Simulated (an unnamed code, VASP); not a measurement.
# P in two plane-wave programs

One calculation is typed for both programs; each brings its own data sets. How far apart do they land? Of the first pair: The structure shown is the start of the unnamed-code relaxation below; VASP solves that cell, so the two are compared at the walk's first step.

Calculated with the unnamed code; plane waves, with VASP 6.6.1 beside it; PBE with D3(BJ).

### Step 1. Set-up

The structure is orthorhombic, space group Cmce (No. 64). The conventional cell has a = 3.422 Å, b = 10.502 Å, c = 4.081 Å, α = 90.00°, β = 90.00°, γ = 90.00°. Nearest to P lie 3 P at 2.26 to 2.27 Å.

As a file:

```cif
data_structure
_symmetry_space_group_name_H-M 'P 1'
_symmetry_Int_Tables_number 1
_cell_length_a 5.5230
_cell_length_b 5.5230
_cell_length_c 4.0812
_cell_angle_alpha 90.000
_cell_angle_beta 90.000
_cell_angle_gamma 143.906
_cell_volume 73.34
loop_
_atom_site_label
_atom_site_type_symbol
_atom_site_fract_x
_atom_site_fract_y
_atom_site_fract_z
_atom_site_occupancy
P1 P 0.89528 0.10472 0.06967 1
P2 P 0.60472 0.39528 0.56967 1
P3 P 0.10472 0.89528 0.93033 1
P4 P 0.39528 0.60472 0.43033 1
```

### Step 2. The unnamed code: relaxation, PBE with D3(BJ)

The unnamed code runs on its PAW soft_1 files.

The two programs are compared at the cell with which this relaxation starts, whose forces are those of its first step.

input.yaml reads:

```yaml
crystal:
  lattice:
    - [1.7110143091, -5.2512385984, 0.0]
    - [1.7110143091, 5.2512385984, 0.0]
    - [0.0, 0.0, 4.0812042146]
  atoms:
    - { symbol: P, position: [0.8952826619, 0.1047173381, 0.0696704293] }
    - { symbol: P, position: [0.6047173381, 0.3952826619, 0.5696704293] }
    - { symbol: P, position: [0.1047173381, 0.8952826619, 0.9303295707] }
    - { symbol: P, position: [0.3952826619, 0.6047173381, 0.4303295707] }
  conventional_axes: [[1, 1, 0], [-1, 1, 0], [0, 0, 1]]
kpoints:
  mp_grid: { grid: [16, 16, 12] }
hamiltonian:
  xc: pbe
  dispersion: d3bj
  pseudopotentials: { kind: paw, paw: { folder: soft_1 } }
scf:
  occupations: { method: methfessel_paxton, width: 0.2 }
output:
  forces: true
  stress: true
  eigenvalues: true
relax:
  adjacent_minimum: "off"
  f_tol: 0.001
  max_steps: 60
  cell: { stress_tol: 0.01, fix: [a, b, gamma] }
```

Run with:

```sh
> dft run input.yaml --threads 8 --pin off --max-ram 16384MiB --backend cpu --events-out ev --progress --plain --runs-dir out
```

Numbers of over 12 decimals in the logs are rounded to 6 here.

Log:

```text
Engine: dft, aarch64-unknown-linux-gnu
Pseudopotentials: kind: paw
Pseudopotential: P, paw, valence charge 5, recommended cutoff 420 eV (normal), soft_1/P.paw
Functional definition: PBE
  parameter kappa = 0.804
  parameter beta = 0.066725
  exchange = pbe_x(kappa = kappa, mu = beta*pi^2/3)
  correlation = pbe_c(beta = beta)
Crystal: 4 atoms, lattice volume = 73.339 Å³
Basis set: ecut = 420 eV, 1429 PW (Γ), exchange–correlation on 80×80×60 points (8 copies of the dense FFT grid, shifted against one another)
Bands: 14, of which v1, the nominal top of the filled ones, is band 10 counted from 1 (9 counted from 0)
Symmetry: 8 space group operations
Space group: Cmce (ITA 64), of the structure as read, at distance tolerance 4.2e-5 Å
k-points: 511 of 3072
Non-local potential: P, projectors of the file, l = 0: 2, l = 1: 2, l = 2: 1
PAW form: soft (Blöchl's): semilocal exchange-correlation on the pseudo side does not see the compensation charge
PAW one-centre angular grid: P, 110 points (default); XC on 64 Gauss nodes
Initial density: superposition of atomic densities (chi_scale 0.1, normalization cell)
Initial wavefunctions: pseudopotential atomic-orbital guess
Functional: x = pbe(κ = 0.804, μ = 0.219515), c = pbe(β = 0.066725)
SCF iter   1: F=—  HF=-3024.230526 eV  |F-HF|=—  |Δ(HF+E_count)|=         —  Δρ=3.78e-2  dr2=6.56e-1  ethr=3.10e-3  ⟨swp⟩=7.2  Hψ=54375  notcnv=0
preconditioner: auto → Kerker (q_TF=auto, 2.197 Å⁻¹)  [metal: Δε(μ)=0.036 eV  Ē_g=8.928 eV  σ=0.200 eV  W_gap=0.15  n_scr=12 (ndim 8)  ℏωp=19.4 eV  f_vac=0.000  D(μ)=0.11/eV (n_scr^D=0)]
SCF iter   2: F=—  HF=-3024.153634 eV  |F-HF|=—  |Δ(HF+E_count)|=   7.69e-2  S|Δr|=    0.00e0  Δρ=2.28e-2  dr2=2.52e-1  ethr=3.10e-3  ⟨swp⟩=1.1  Hψ=11307  notcnv=0
SCF iter   3: F=—  HF=-3024.108072 eV  |F-HF|=—  |Δ(HF+E_count)|=   4.56e-2  S|Δr|=    0.00e0  Δρ=1.67e-3  dr2=1.63e-3  ethr=1.26e-3  ⟨swp⟩=1.2  Hψ=7597  notcnv=0
SCF iter   4: F=—  HF=-3024.110646 eV  |F-HF|=—  |Δ(HF+E_count)|=   2.57e-3  S|Δr|=    0.00e0  Δρ=5.82e-4  dr2=1.47e-4  ethr=8.16e-6  ⟨swp⟩=2.8  Hψ=13320  notcnv=0
SCF iter   5: F=—  HF=-3024.110780 eV  |F-HF|=—  |Δ(HF+E_count)|=   1.33e-4  S|Δr|=    0.00e0  Δρ=1.16e-4  dr2=1.10e-5  ethr=7.34e-7  ⟨swp⟩=2.4  Hψ=12581  notcnv=0
SCF iter   6: F=—  HF=-3024.110772 eV  |F-HF|=—  |Δ(HF+E_count)|=   7.47e-6  S|Δr|=    0.00e0  Δρ=2.67e-5  dr2=6.17e-7  ethr=5.48e-8  ⟨swp⟩=2.5  Hψ=12427  notcnv=0
SCF iter   7: F=-3024.110772 eV  HF=-3024.110772 eV  |F-HF|=1.89e-9  |Δ(HF+E_count)|=   8.90e-8  S|Δr|=    0.00e0  Δρ=3.64e-6  dr2=9.23e-9  ethr=5.00e-10  ⟨swp⟩=9.0  Hψ=47221  notcnv=0
SCF 1 converged in 7 iterations: F = -3024.110772 eV  dr2 = 9.23e-9
  greatest PAW one-centre occupation: 0.810 electrons in one spin orbital (limit 2), on the P atom at site 3 (counted from 0), in its partial waves of l = 0
relax step   1: F+E_penalty+E_count = -3024.11077247 eV  Δ(F+E_penalty+E_count) = +0.000e0 eV  max|allowed force component| = 1.694e-1 eV/Å  Δτ_max = 0.0000 Å  P = -3.017 GPa  Ω = 73.339 Å³  fix = [a, b, gamma]  reactions: a -4.572, b -3.592 GPa  (7 SCF iters, dr2 threshold 1.00e-7 eV, accepted)
[...]
relax step   2: F+E_penalty+E_count = -3024.11503366 eV  Δ(F+E_penalty+E_count) = -4.261e-3 eV  max|allowed force component| = 7.025e-2 eV/Å  Δτ_max = 0.0057 Å  P = -2.376 GPa  Ω = 72.856 Å³  energy of the carried Pulay correction = +2.139e-5 eV  fix = [a, b, gamma]  reactions: a -4.095, b -2.763 GPa  (5 SCF iters, dr2 threshold 4.00e-7 eV, accepted)
[...]
relax step   3: F+E_penalty+E_count = -3024.11588309 eV  Δ(F+E_penalty+E_count) = -8.494e-4 eV  max|allowed force component| = 5.153e-3 eV/Å  Δτ_max = 0.0048 Å  P = -1.971 GPa  Ω = 72.516 Å³  energy of the carried Pulay correction = +3.657e-5 eV  fix = [a, b, gamma]  reactions: a -3.795, b -2.127 GPa  (5 SCF iters, dr2 threshold 3.08e-7 eV, accepted)
[...]
relax step   4: F+E_penalty+E_count = -3024.11588802 eV  Δ(F+E_penalty+E_count) = -4.926e-6 eV  max|allowed force component| = 9.826e-4 eV/Å  Δτ_max = 0.0004 Å  P = -1.989 GPa  Ω = 72.507 Å³  energy of the carried Pulay correction = +3.696e-5 eV  fix = [a, b, gamma]  reactions: a -3.798, b -2.166 GPa  (4 SCF iters, dr2 threshold 1.66e-9 eV, accepted)
[...]
relax step   5: F+E_penalty+E_count = -3024.11585563 eV  Δ(F+E_penalty+E_count) = +3.239e-5 eV  max|allowed force component| = 9.875e-4 eV/Å  Δτ_max = 0.0000 Å  P = -1.990 GPa  Ω = 72.507 Å³  fix = [a, b, gamma]  reactions: a -3.799, b -2.166 GPa  stress off target by 4.92e-3 GPa on what of the cell is left free  SCF on the basis re-selected at this cell (its energy is not comparable with the rows above)  (5 SCF iters)
basis re-selected at this cell: Δ(F+E_penalty+E_count) = +3.239e-5 eV, ΔP = -0.001 GPa vs the last step (what re-selecting the basis moved, of the pressure what is left beyond the Pulay correction that the steps carried, after the strain that the cell walked since its last selection, with what the two solves' SCF thresholds leave and, on support functions, any second-order correction that the steps lacked; it is no measure of the basis error at this ecutwfc). The dense FFT grid was sized anew with the basis: this SCF ran on 40×40×27 points, the steps before it on 40×40×30, so part of this shift can come from that change (see relax.cell in the input reference). [rest of the remark cut]
SCF converged after 5 iterations
Stability not checked: this state was not tested for a lower state beside it, because cold or Methfessel-Paxton smearing, or corrected tetrahedra, fill the levels in a way that the test cannot read (fill_not_monotonic; see scf.lower_state_search)
Free energy (F): -3024.115856 eV
Harris-Foulkes:  -3024.115856 eV  (|F-HF|=2.27e-12)
Internal energy: -3024.116886 eV  (E = F + TS)
E sigma→0 (E₀):  -3024.116113 eV
Entropy (-TS):   0.001030 eV (0.258 meV/atom)
Fermi energy:    8.147146 eV
--- Per-component energies (eV) ---
  E_band       = 29.026516
  E_kinetic    = 273.219184
  E_local      = -227.391732  (includes V_loc(G=0)·N_el)
  E_nonlocal   = 130.152947
  E_hartree    = 63.438926
  E_xc         = -290.761482
  E_vxc        = -243.089477  (∫ρ·V_xc dr)
  E_paw        = -2232.542078  (= ΣΔE_a)
  E_vpaw       = -30.742249  (= ΣTr[D̂ρ^β])
  E_aug_tail   = -0.000001  (compensation charges beyond the density's cutoff)
  E_ewald      = -738.683111
  E_disp       = -1.549540  (pairwise vdW)
  E_smearing   = 0.001030  (= −TS)
  E_closure    = 0.000000  (closes the sum)
  Σ components = -3024.115856   (vs F -3024.115856, Δ=0.00e0)
--- Forces (eV/Å), atoms counted from 1 ---
  atom   1  P      0.00000000     0.00098748    -0.00042025
  atom   2  P      0.00000000    -0.00098748    -0.00042025
  atom   3  P      0.00000000    -0.00098748     0.00042025
  atom   4  P      0.00000000     0.00098748     0.00042025
  max |Σ_I F_I| component: 0.00e0 eV/Å
--- Stress (GPa, compression-positive) ---
       -3.798881       0.000000       0.000000
       -0.000000      -2.166387       0.000000
        0.000000       0.000000      -0.004919
  P = ⅓ Tr σ = -1.9901 GPa (-19.901 kbar)
--- Band table (eV; the first three rows and the last of 511) ---
  k-point 0: bands = [... 6 lower, 3.9836, 5.2543, 5.5063, 7.1842, 9.0889, 9.5589, 9.8687, 11.5815]
  k-point 1: bands = [... 6 lower, 3.7182, 5.2627, 5.9671, 6.9219, 9.0528, 9.8320, 9.9310, 11.3387]
  k-point 2: bands = [... 6 lower, 3.9694, 5.2789, 6.3327, 6.7537, 9.2166, 9.6705, 10.5750, 10.8176]
  k-point 510: bands = [... 6 lower, 5.5747, 5.5747, 6.9122, 6.9122, 9.3165, 9.3165, 10.4587, 10.4587]
--- Relaxed structure (4 steps of the walk, 4 accepted, 1 SCFs on fresh bases) ---
  F+E_penalty+E_count = -3024.11585563 eV   max|allowed force component| = 9.875e-4 eV/Å   (the final SCF, on the basis selected at the relaxed cell)
  cell:  # Å, volume = 72.5070 Å³
    - [1.7110143091, -5.2512385984, 3.306138545031604e-18]
    - [1.7110143091, 5.2512385984, -3.306138545031608e-18]
    - [0, -2.5694940938592455e-18, 4.034916]
  atoms:
    - { symbol: P, position: [0.896082, 0.103918, 0.068237] }
    - { symbol: P, position: [0.603918, 0.396082, 0.568237] }
    - { symbol: P, position: [0.103918, 0.896082, 0.931763] }
    - { symbol: P, position: [0.396082, 0.603918, 0.431763] }
```

Wall time 22 s (8 threads of Arm Neoverse V1, shared host); peak memory 0.81 GiB.

The column dr2 measures how far the density is from self-consistency, as an energy; F and HF (Harris–Foulkes) agree once it is small.

### Step 3. VASP: single point, PBE with D3(BJ), start cell, pair 1

The same cell, functional, mesh and smearing now go to VASP, with its own data sets.

Lines of VASP's logs that name or quote its potential files are left out.

INCAR reads:

```
SYSTEM = P
PREC = Accurate
ENCUT = 400
EDIFF = 1E-06
NELM = 120
ISMEAR = 1
SIGMA = 0.2
LREAL = .FALSE.
ALGO = Normal
GGA = PE
IVDW = 12
NBANDS = 16
LORBIT = 11
LWAVE = .FALSE.
LCHARG = .FALSE.
ISIF = 2
LASPH = .TRUE.
GGA_COMPAT = .FALSE.
KPAR = 2
```

POSCAR reads:

```
P
1.0
    1.7110140000     -5.2512390000      0.0000000000
    1.7110140000      5.2512390000      0.0000000000
    0.0000000000      0.0000000000      4.0812040000
P
4
Direct
    0.8952826181      0.1047173819      0.0696703718
    0.6047172867      0.3952827133      0.5696703718
    0.1047173819      0.8952826181      0.9303296282
    0.3952827133      0.6047172867      0.4303296282
```

KPOINTS reads:

```
Automatic mesh
0
Gamma
16 16 12
0 0 0
```

Potentials, in the order of the species: P (PBE family, release 64).

Run with:

```sh
> mpirun -np 2 vasp_std
```

Log:

```text
[banner, memory and clock lines left out]
running    2 mpi-ranks, on    1 nodes
 distrk:  each k-point on    1 cores,    2 groups
 distr:  one band on    1 cores,    1 groups

 POSCAR found type information on POSCAR P
 POSCAR found :  1 types and       4 ions
 LDA part: xc-table for (Slater+PW92), standard interpolation
 POSCAR, INCAR and KPOINTS ok, starting setup
 FFT: planning ... GRIDC
 FFT: planning ... GRID_SOFT
 FFT: planning ... GRID
 WAVECAR not read
 entering main loop
       N       E                     dE             d eps       ncg     rms          rms(c)
DAV:   1     0.469949130457E+02    0.46995E+02   -0.72260E+03 16352   0.863E+02
DAV:   2    -0.188287161173E+02   -0.65824E+02   -0.63710E+02 22520   0.146E+02
DAV:   3    -0.214686580666E+02   -0.26399E+01   -0.26266E+01 22072   0.315E+01
DAV:   4    -0.214941824624E+02   -0.25524E-01   -0.25517E-01 20440   0.372E+00
DAV:   5    -0.214946511558E+02   -0.46869E-03   -0.46867E-03 22288   0.459E-01    0.979E+00
DAV:   6    -0.214181175289E+02    0.76534E-01   -0.40110E-02 19152   0.117E+00    0.579E+00
DAV:   7    -0.213836982448E+02    0.34419E-01   -0.71808E-02 21176   0.160E+00    0.219E-01
DAV:   8    -0.213838016445E+02   -0.10340E-03   -0.64058E-03 18904   0.511E-01    0.129E-01
DAV:   9    -0.213838671333E+02   -0.65489E-04   -0.38042E-04 22480   0.124E-01    0.653E-02
DAV:  10    -0.213838875575E+02   -0.20424E-04   -0.51677E-05 20800   0.419E-02    0.223E-02
DAV:  11    -0.213838954139E+02   -0.78564E-05   -0.11434E-05 19552   0.252E-02    0.725E-03
DAV:  12    -0.213838958443E+02   -0.43044E-06   -0.53911E-07 10648   0.509E-03
   1 F= -.22915250E+02 E0= -.22915635E+02  d E =0.115422E-02
```

OUTCAR, selected parts (step 3):

```text
ion  position               nearest neighbor table
   1  0.895  0.105  0.070-   4 2.26   4 2.26   3 2.27
   2  0.605  0.395  0.570-   3 2.26   3 2.26   4 2.27
   3  0.105  0.895  0.930-   2 2.26   2 2.26   1 2.27
   4  0.395  0.605  0.430-   1 2.26   1 2.26   2 2.27

  LATTYP: Found a base centered orthorhombic cell.
 ALAT       =     3.4220280000
 B/A-ratio  =     3.0690800894
 C/A-ratio  =     1.1926272959

 Subroutine GETGRP returns: Found  8 space group operations
 (whereof  4 operations were pure point group operations)

The static configuration has the point symmetry C_2h.
 The point group associated with its full space group is D_2h.

 Found    511 irreducible k-points:

   k-points           NKPTS =    511   k-points in BZ     NKDIM =    511   number of bands    NBANDS=     16

   dimension x,y,z NGX =    36 NGY =   36 NGZ =   28
   dimension x,y,z NGXF=    72 NGYF=   72 NGZF=   56

   ENCUT  =  400.0 eV  29.40 Ry    5.42 a.u.   9.01  9.01  6.66*2*pi/ulx,y,z

   NELECT =      20.0000    total number of electrons

 k-points in reciprocal lattice and weights: Automatic mesh
   0.00000000  0.00000000  0.00000000       0.000
   0.06250000  0.00000000  0.00000000       0.001
   0.12500000  0.00000000  0.00000000       0.001
   0.18750000  0.00000000  0.00000000       0.001
   0.25000000  0.00000000  0.00000000       0.001
   0.31250000  0.00000000  0.00000000       0.001
   0.37500000  0.00000000  0.00000000       0.001
   0.43750000  0.00000000  0.00000000       0.001
   0.50000000  0.00000000  0.00000000       0.001
[...]
-0.43750000  0.43750000  0.50000000       0.001
   0.50000000  0.50000000  0.50000000       0.000

 average (electrostatic) potential at core
       1 -82.5700       2 -82.5701       3 -82.5701       4 -82.5701

 E-fermi :   6.9087

 k-point     1 :       0.0000    0.0000    0.0000
  band No.  band energies     occupation
    ...
      6       2.5959      2.00000
      7       2.6442      2.00000
      8       4.0762      2.00000
      9       4.2900      2.00000
     10       5.9138      2.00000
     11       7.9419     -0.00000
     12       8.2409     -0.00000
     13       8.6662     -0.00000
     14      10.3554     -0.00000
     15      12.3486      0.00000
    ...

 k-point     2 :       0.0625    0.0000    0.0000
  band No.  band energies     occupation
    ...
      6       2.3449      2.00000
      7       2.4471      2.00000
      8       4.1239      2.00000
      9       4.3100      2.00000
     10       5.9636      2.00000
     11       8.2241     -0.00000
     12       8.2838     -0.00000
     13       8.9744     -0.00000
     14      10.1195     -0.00000
     15      12.0885      0.00000
    ...

 k-point     3 :       0.1250    0.0000    0.0000
  band No.  band energies     occupation
    ...
      6       2.1270      2.00000
      7       2.2290      2.00000
      8       4.2010      2.00000
      9       4.3672      2.00000
     10       6.0348      2.00000
     11       8.4036     -0.00000
     12       9.0006     -0.00000
     13       9.5525     -0.00000
     14       9.6976     -0.00000
     15      11.3765      0.00000
    ...

 Edisp (eV)   -1.53135

  Total      -2.24374    -1.80843    -0.50262     0.00000    -0.00000     0.00000
  in kB     -49.01726   -39.50731   -10.98032     0.00000    -0.00000     0.00000
  external pressure =      -33.17 kB  Pullay stress =        0.00 kB

  energy-cutoff  :      400.00
  volume of cell :       73.34
      direct lattice vectors                 reciprocal lattice vectors
     1.711014000 -5.251239000  0.000000000     0.292224377 -0.095215624  0.000000000
     1.711014000  5.251239000  0.000000000     0.292224377  0.095215624  0.000000000
     0.000000000  0.000000000  4.081204000     0.000000000  0.000000000  0.245025733

 POSITION                                       TOTAL-FORCE (eV/Angst)
 -----------------------------------------------------------------------------------
      1.71101     -4.15145      0.28434         0.000000     -0.210683      0.050083
      1.71101     -1.09979      2.32494         0.000000      0.210683      0.050083
      1.71101      4.15145      3.79686         0.000000      0.210683     -0.050083
      1.71101      1.09979      1.75626         0.000000     -0.210683     -0.050083
 -----------------------------------------------------------------------------------
    total drift:                                0.000000      0.000479     -0.000056

  FREE ENERGIE OF THE ION-ELECTRON SYSTEM (eV)
  ---------------------------------------------------
  free  energy   TOTEN  =       -22.9152499398 eV

  energy  without entropy=      -22.9164041631  energy(sigma->0) =      -22.91563468

 total charge
# of ion       s       p       d       tot
------------------------------------------
    1        1.089   1.352   0.000   2.441
    2        1.089   1.352   0.000   2.441
    3        1.089   1.352   0.000   2.441
    4        1.089   1.352   0.000   2.441
--------------------------------------------------
tot          4.355   5.408   0.000   9.763

[... 3 further parts left out ...]
```

The run ends at a pressure of -3.32 GPa, with forces up to 0.22 eV/Å.

### Step 4. Side by side

Known differences besides the potentials themselves: the cutoff is 420 eV in the unnamed code and 400 eV in VASP. Total energies have different zeros and are not compared.

Forces (eV/Å; atoms numbered as in POSCAR):

```
atom        unnamed x, y, z           VASP x, y, z
  P1   0.000, -0.169, 0.012   0.000, -0.211, 0.050
  P2    0.000, 0.169, 0.012    0.000, 0.211, 0.050
  P3   0.000, 0.169, -0.012   0.000, 0.211, -0.050
  P4  0.000, -0.169, -0.012  0.000, -0.211, -0.050
```

The forces differ by 32 meV/Å r.m.s., which is 25.9 % of the r.m.s. force of 0.125 eV/Å (both taken over all components).

### Step 5. The unnamed code: relaxation, PBE with D3(BJ)

This run makes the geometry at which the two programs are then compared. The cell compared in this pair holds 72.51 Å³, against 73.34 Å³ for the pair before.

The structure compared here is the end of the unnamed-code relaxation.

This is the run of step 2 again, met here at its other cell.

[end of part 1 of 2]

[Lines on the potential files, build, host, timing and source positions are cut from VASP's logs without a mark.]

[Logs are printed without paths, hosts, clocks, repeated set-up lines and the standing remarks that a program may print on its own settings, such as how far it seeks lower states.]

[Hosts, paths, dates, database ids (printed as entryN), source tags and the programs' standing remarks are cut or masked in the printed files.]

[VASP runs that did not converge can be left out without a line of their own.]
